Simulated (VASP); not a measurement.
# Gap, carriers and strain in CaS, part 5 of 8

Wanted: where the band edges of CaS lie, how heavy the carriers are and how strain moves the gap. The start is a cell from a database of measured crystal structures.

VASP 6.6.1, plane waves and PAW; the level of theory is named at each step.

So far, least gap on mesh and path (eV): step 3 (bands on a dense mesh, PBE) 2.35; step 5 (bands with spin-orbit coupling, PBE, spin-orbit coupling) 2.31.

The database entry behind the starting cell differs from later determinations by our own check (0.1 to 0.3 % short, probably kX units), so it need not match the best structure at ambient conditions.

## Step 7: Dielectric tensor, Born charges and zone-centre modes (continued)

Level of this step: PBE; plane waves and PAW (Ca_sv, S) (VASP).

Transverse limit, no LO-TO splitting. The modes at Γ (shares of kinetic energy by element, %):

| mode | frequency (cm⁻¹) | symmetry | IR | Ca % | S % |
| --- | --- | --- | --- | --- | --- |
| 1 | 0.0 | acoustic | 4.9e-9 | 56 | 44 |
| 2 | 0.0 | acoustic | 4.9e-9 | 56 | 44 |
| 3 | 0.0 | acoustic | 4.9e-9 | 56 | 44 |
| 4 | 223.2 | T1u | 0.31 | 44 | 56 |
| 5 | 223.2 | T1u | 0.31 | 44 | 56 |
| 6 | 223.2 | T1u | 0.31 | 44 | 56 |

Displacements in mode 5 (223.2 cm⁻¹), the largest set to 1:
```
Ca1  0.00 -0.80 -0.35
S2   0.00  1.00  0.44
```

## Step 8: Bands on the mesh of the strain series

The unstrained gap is taken on the mesh of the strained cells, so that mesh errors cancel.

The input, INCAR:

```
SYSTEM = CaS
PREC = Accurate
ENCUT = 400
EDIFF = 1E-06
NELM = 100
ISMEAR = 0
SIGMA = 0.02
LREAL = .FALSE.
ALGO = Normal
GGA = PE
NBANDS = 20
LORBIT = 11
LWAVE = .FALSE.
LCHARG = .FALSE.
KPAR = 4
ISIF = 2
```

The input, POSCAR:

```
CaS
1.0
    0.0000000000      2.8430000000      2.8430000000
    2.8430000000      0.0000000000      2.8430000000
    2.8430000000      2.8430000000      0.0000000000
Ca S
1 1
Direct
    0.0000000000      0.0000000000      0.0000000000
    0.5000000000      0.5000000000      0.5000000000
```

The input, KPOINTS:

```
Automatic mesh
0
Gamma
8 8 8
0 0 0
```

The input, KPOINTS_OPT:

```
Line mode
16
Line-mode
Reciprocal
  0.00000000   0.00000000   0.00000000 GAMMA
  0.50000000   0.00000000   0.50000000 X

  0.50000000   0.00000000   0.50000000 X
  0.50000000   0.25000000   0.75000000 W

  0.50000000   0.25000000   0.75000000 W
  0.37500000   0.37500000   0.75000000 K

  0.37500000   0.37500000   0.75000000 K
  0.00000000   0.00000000   0.00000000 GAMMA

  0.00000000   0.00000000   0.00000000 GAMMA
  0.50000000   0.50000000   0.50000000 L

  0.50000000   0.50000000   0.50000000 L
  0.62500000   0.25000000   0.62500000 U

  0.62500000   0.25000000   0.62500000 U
  0.50000000   0.25000000   0.75000000 W

  0.50000000   0.25000000   0.75000000 W
  0.50000000   0.50000000   0.50000000 L

  0.50000000   0.50000000   0.50000000 L
  0.37500000   0.37500000   0.75000000 K

  0.62500000   0.25000000   0.62500000 U
  0.50000000   0.00000000   0.50000000 X
```

The projector-augmented-wave data sets are Ca_sv and S (PBE family, release 64).

Command:

```
mpirun -np 4 vasp_std
```

Log:

```text
[... set-up lines as in an earlier step ...]
 entering main loop
       N       E                     dE             d eps       ncg     rms          rms(c)
DAV:   1     0.104979066725E+03    0.10498E+03   -0.62117E+03  1160   0.618E+02
DAV:   2    -0.641626226652E+01   -0.11140E+03   -0.10481E+03  1320   0.193E+02
DAV:   3    -0.104763123273E+02   -0.40601E+01   -0.40228E+01  1456   0.360E+01
DAV:   4    -0.106174590829E+02   -0.14115E+00   -0.14093E+00  1648   0.560E+00
DAV:   5    -0.106180604958E+02   -0.60141E-03   -0.60141E-03  1396   0.426E-01    0.505E+00
DAV:   6    -0.103634135212E+02    0.25465E+00   -0.22845E-01  1392   0.240E+00    0.332E+00
DAV:   7    -0.103557299617E+02    0.76836E-02   -0.85897E-02  1528   0.155E+00    0.184E+00
DAV:   8    -0.103625568119E+02   -0.68269E-02   -0.16513E-02  1324   0.888E-01    0.466E-01
DAV:   9    -0.103619735127E+02    0.58330E-03   -0.68150E-04  1308   0.256E-01    0.727E-02
DAV:  10    -0.103622219984E+02   -0.24849E-03   -0.17898E-04  1472   0.803E-02    0.215E-02
DAV:  11    -0.103622591402E+02   -0.37142E-04   -0.45488E-05  1280   0.385E-02    0.235E-02
DAV:  12    -0.103622596749E+02   -0.53462E-06   -0.31148E-06  1340   0.108E-02
   1 F= -.10362260E+02 E0= -.10362260E+02  d E =-.818039E-16
 Start KPOINTS_OPT (optional k-point list driver)
k-point batch [1-29\160]
       N       E                     dE             ncg
DAV:   1    -0.209892658403E+04   -0.12816E+05     1160
DAV:   2    -0.521826636784E+04   -0.31193E+04     1384
DAV:   3    -0.532760799352E+04   -0.10934E+03     1476
DAV:   4    -0.533118397459E+04   -0.35760E+01     1632
DAV:   5    -0.533119884595E+04   -0.14871E-01     1432
DAV:   6    -0.533119904565E+04   -0.19970E-03     1640
DAV:   7    -0.533119904658E+04   -0.92922E-06     1228
[...]
k-point batch [146-160\160]
       N       E                     dE             ncg
DAV:   1     0.532281928696E+04   -0.84980E+04      600
DAV:   2     0.380840461702E+04   -0.15144E+04      696
DAV:   3     0.375077395271E+04   -0.57631E+02      788
DAV:   4     0.374900544730E+04   -0.17685E+01      820
DAV:   5     0.374899910154E+04   -0.63458E-02      728
DAV:   6     0.374899901854E+04   -0.82998E-04      836
DAV:   7     0.374899901819E+04   -0.35066E-06      616
```

Run time: 10 s. Hardware: 4 MPI ranks of AMD EPYC 9R45, shared host; peak memory 0.58 GiB.

OUTCAR, selected parts (step 8):

```text
   k-points           NKPTS =     29   k-points in BZ     NKDIM =     29   number of bands    NBANDS=     20

   NELECT =      16.0000    total number of electrons

 E-fermi :   2.8674

 k-point     1 :       0.0000    0.0000    0.0000
  band No.  band energies     occupation
    ...
      4     -17.3992      2.00000
      5      -8.5795      2.00000
      6       2.7626      2.00000
      7       2.7626      2.00000
      8       2.7626      2.00000
      9       6.9259      0.00000
     10       6.9259      0.00000
     11       6.9259      0.00000
     12       6.9384      0.00000
     13       7.5254      0.00000
    ...

  Total        0.2755879      0.2755879      0.2755879     -0.0000000      0.0000000      0.0000000
  in kB        9.6074937      9.6074937      9.6074937     -0.0000000      0.0000000      0.0000000
  external PRESSURE =       9.6074937 kB  Pullay stress =       0.0000000 kB

 POSITION                                       TOTAL-FORCE (eV/Angst)
 -----------------------------------------------------------------------------------
      0.00000      0.00000      0.00000         0.000000      0.000000      0.000000
      2.84300      2.84300      2.84300        -0.000000     -0.000000     -0.000000
 -----------------------------------------------------------------------------------
    total drift:                                0.000000      0.000000      0.000000

  FREE ENERGIE OF THE ION-ELECTRON SYSTEM (eV)
  ---------------------------------------------------
  free  energy   TOTEN  =       -10.3622596749 eV

  energy  without entropy=      -10.3622596749  energy(sigma->0) =      -10.36225967

[... 8 parts as in an earlier step ...]

[... 8 further parts left out ...]
```

Numbers from this step:

```yaml
scf_cycles: 12
bands: 20
irreducible_k_points: 29
free_energy_toten: -10.36 eV
fermi_energy: 2.867 eV
pressure: 0.9607 GPa
least_gap_on_mesh_and_path: 2.345 eV
least_direct_gap_on_mesh_and_path: 3.155 eV
```

The electronic bands at the labelled points (eV, zero at the valence-band top; v1 is the highest filled band, c1 the lowest empty one):

```csv
point,v3,v2,v1,c1,c2,c3,c4
Γ,0.00,0.00,0.00,4.16,4.16,4.16,4.18
0.53 of the way,-2.06,-0.57,-0.57,3.01,5.21,5.31,6.06
X,-2.29,-0.81,-0.81,2.35,5.61,6.04,6.80
0.53 of the way,-2.15,-1.25,-1.24,3.25,5.86,6.26,6.60
W,-1.79,-1.79,-1.56,4.83,4.83,6.01,6.45
0.53 of the way,-1.99,-1.83,-1.22,3.99,5.75,6.20,6.51
K,-2.04,-1.88,-1.03,3.68,6.32,6.44,6.45
0.53 of the way,-1.99,-0.84,-0.80,4.55,4.87,5.18,5.66
Γ,0.00,0.00,0.00,4.16,4.16,4.16,4.18
0.53 of the way,-1.98,-0.73,-0.73,4.33,5.07,5.07,6.35
L,-3.11,-1.17,-1.17,5.23,6.08,6.21,6.21
0.53 of the way,-2.71,-1.50,-1.13,4.77,5.79,6.21,6.81
U,-2.04,-1.88,-1.03,3.68,6.32,6.44,6.45
0.53 of the way,-1.97,-1.82,-1.27,4.07,5.64,6.16,6.50
W,-1.79,-1.79,-1.56,4.83,4.83,6.01,6.45
0.47 of the way,-2.58,-1.54,-1.18,4.97,5.25,6.49,6.76
L,-3.11,-1.17,-1.17,5.23,6.08,6.21,6.21
0.47 of the way,-2.80,-1.43,-1.14,4.91,5.78,6.20,6.80
K,-2.04,-1.88,-1.03,3.68,6.32,6.44,6.45
jump to U,-2.04,-1.88,-1.03,3.68,6.32,6.44,6.45
0.47 of the way,-2.22,-1.23,-0.89,2.81,5.92,6.45,6.67
X,-2.29,-0.81,-0.81,2.35,5.61,6.04,6.80
```

Of the projections kept (Ca, S), the largest for each band there; the rest of the weight can lie on other orbitals:

```csv
point,v3,v2,v1,c1,c2,c3,c4
Γ,S 0.98,S 0.98,S 0.98,Ca 1.00,Ca 1.00,Ca 1.00,S 0.63
X,S 0.87,S 0.94,S 0.94,Ca 1.00,Ca 1.00,Ca 0.83,Ca 0.94
W,S 0.87,S 0.87,S 0.86,Ca 0.84,Ca 0.84,Ca 1.00,Ca 0.94
K,S 0.87,S 0.86,S 0.88,Ca 0.87,Ca 0.90,Ca 0.96,Ca 1.00
Γ,S 0.98,S 0.98,S 0.98,Ca 1.00,Ca 1.00,Ca 1.00,S 0.63
L,S 0.82,S 0.82,S 0.82,S 0.51,Ca 0.87,Ca 0.98,Ca 0.98
```

The electronic bands as a text plot (rows in eV, shown from -3.1 to 8.3 only):

```
    8.1 |           +    ++++            +++    +    + +++
    7.6 |   +  +        +  + +          +  +++++      +   ++++
    7.2 |       +        ++ ++         +     +       +      + +
    6.7 |      ++++++++++     +        ++  ++++++++++++   +++++++
    6.2 |  + ++ +++  ++++++ ++ +      +  +++++++++++ ++++++++++++
    5.7 | +   +++++++  +  +++        + ++  +++  +     ++  ++   ++
    5.2 |   ++++     ++    ++++++   + +  +++     +  +++++++
    4.8 |++++         +   +  +++++++ + ++   +     +++      +
    4.3 |++          + + +    +++++++++      +   +          +
    3.8 | ++        +   +                     +++            +
    3.3 |   +                                                 +
    2.9 |    ++    +                                           +
    2.4 |      ++++                                             +
    1.9 |
    1.4 |
    0.9 |
    0.5 |
    0.0 |***                    ****
   -0.5 | * ***               ***   **
   -1.0 |  *   *****    ******      * ***********    ************
   -1.4 |   *       ****   **  *     *     ***   ******* ***  *
   -1.9 |    *      *******   *       *       ******        ***
   -2.4 |     ******      ****         *     **     *       *  **
   -2.9 |                               *****        *******
         Γ       X    W  K        Γ      L     U  W     L   K|U X
```

On this path the gap is indirect, 2.35 eV, with the valence top at Γ and the conduction bottom at X. The least direct gap is 3.15 eV.

## Step 9: Strained cell, atoms relaxed, strain hydrostatic -0.5 %

Strain can move atoms inside the cell where symmetry leaves them free, so a relaxation comes before the gap is read.

Changes to INCAR since step 8:

```diff
@@ -10,3 +10,3 @@
 GGA = PE
-NBANDS = 20
+NBANDS = 14
 LORBIT = 11
@@ -15,2 +15,5 @@
 KPAR = 4
+IBRION = 2
+NSW = 30
 ISIF = 2
+EDIFFG = -0.003
```

The input, POSCAR:

```
CaS
1.0
    0.0000000000      2.8287850000      2.8287850000
    2.8287850000      0.0000000000      2.8287850000
    2.8287850000      2.8287850000      0.0000000000
Ca S
1 1
Direct
    0.0000000000      0.0000000000      0.0000000000
    0.5000000000      0.5000000000      0.5000000000
```

KPOINTS is that of step 8.

Command:

```
mpirun -np 4 vasp_std
```

Log:

```text
[... set-up lines as in an earlier step ...]
 entering main loop
       N       E                     dE             d eps       ncg     rms          rms(c)
DAV:   1     0.967596797723E+02    0.96760E+02   -0.66841E+03   812   0.873E+02
DAV:   2    -0.625297065177E+01   -0.10301E+03   -0.98581E+02   980   0.242E+02
DAV:   3    -0.103839892389E+02   -0.41310E+01   -0.40991E+01  1098   0.467E+01
DAV:   4    -0.106065913749E+02   -0.22260E+00   -0.22244E+00  1196   0.944E+00
DAV:   5    -0.106088434620E+02   -0.22521E-02   -0.22520E-02  1074   0.983E-01    0.507E+00
DAV:   6    -0.103580945558E+02    0.25075E+00   -0.46195E-01   974   0.342E+00    0.344E+00
DAV:   7    -0.103496898287E+02    0.84047E-02   -0.11468E-01  1106   0.210E+00    0.179E+00
DAV:   8    -0.103558989903E+02   -0.62092E-02   -0.18402E-02   896   0.118E+00    0.223E-01
DAV:   9    -0.103556574533E+02    0.24154E-03   -0.10908E-03  1010   0.315E-01    0.810E-02
DAV:  10    -0.103558869132E+02   -0.22946E-03   -0.32066E-04  1094   0.133E-01    0.263E-02
DAV:  11    -0.103559269384E+02   -0.40025E-04   -0.80333E-05   860   0.799E-02    0.202E-02
DAV:  12    -0.103559262563E+02    0.68201E-06   -0.42900E-06  1076   0.143E-02
   1 F= -.10355926E+02 E0= -.10355926E+02  d E =-.103559E+02
 curvature:   0.00 expect dE= 0.000E+00 dE for cont linesearch  0.000E+00
 trial: gam= 0.00000 g(F)=  0.106E-59 g(S)=  0.000E+00 ort = 0.000E+00 (trialstep = 0.100E+01)
 search vector abs. value=  0.100E-09
 reached required accuracy - stopping structural energy minimisation
```

It took 2.6 s on 4 MPI ranks; peak memory 0.51 GiB.

From OUTCAR (step 9):

```text
   ENCUT  =  400.0 eV  29.40 Ry    5.42 a.u.   6.52  6.52  6.52*2*pi/ulx,y,z

   NELECT =      16.0000    total number of electrons

 E-fermi :   3.0620

 k-point     1 :       0.0000    0.0000    0.0000
  band No.  band energies     occupation
    ...
      4     -17.2410      2.00000
      5      -8.5221      2.00000
      6       2.8705      2.00000
      7       2.8705      2.00000
      8       2.8705      2.00000
      9       7.0311      0.00000
     10       7.0311      0.00000
     11       7.0311      0.00000
     12       7.1416      0.00000
     13       7.6438      0.00000
    ...

  Total        0.5412582      0.5412582      0.5412582     -0.0000000      0.0000000     -0.0000000
  in kB       19.1551372     19.1551372     19.1551372     -0.0000000      0.0000000     -0.0000000
  external PRESSURE =      19.1551372 kB  Pullay stress =       0.0000000 kB

 POSITION                                       TOTAL-FORCE (eV/Angst)
 -----------------------------------------------------------------------------------
      0.00000      0.00000      0.00000        -0.000000      0.000000     -0.000000
      2.82878      2.82878      2.82878         0.000000     -0.000000      0.000000
 -----------------------------------------------------------------------------------
    total drift:                                0.000000      0.000000      0.000000

  FREE ENERGIE OF THE ION-ELECTRON SYSTEM (eV)
  ---------------------------------------------------
  free  energy   TOTEN  =       -10.3559262563 eV

  energy  without entropy=      -10.3559262563  energy(sigma->0) =      -10.35592626

[... 5 parts as in an earlier step ...]

[... 12 further parts left out ...]
```

CONTCAR:

```
CaS
   1.00000000000000
     0.0000000000000000    2.8287849999999999    2.8287849999999999
     2.8287849999999999    0.0000000000000000    2.8287849999999999
     2.8287849999999999    2.8287849999999999    0.0000000000000000
  Ca              S
     1     1
Direct
     0.0000000000000000    0.0000000000000000    0.0000000000000000
     0.5000000000000000    0.5000000000000000    0.5000000000000000
```

The forces vanish from the start, and no atom moves.

Numbers from this step:

```
bands                          : 14
Fermi energy                   : 3.062 eV
pressure                       : 1.916 GPa
gap on the k-mesh              : 2.311 eV
least direct gap on the k-mesh : 3.130 eV
```

(Continued in part 6 of 8.)

[Lines on the potential files, build, host, timing and source positions are cut from VASP's logs without a mark.]

[Logs are printed without paths, hosts, clocks, repeated set-up lines and the standing remarks that a program may print on its own settings, such as how far it seeks lower states.]

[Hosts, paths, dates, database ids (printed as entryN), source tags and the programs' standing remarks are cut or masked in the printed files.]

[In band tables of VASP the shares of atoms and orbitals are scaled to a sum of 1 inside the atoms' spheres.]
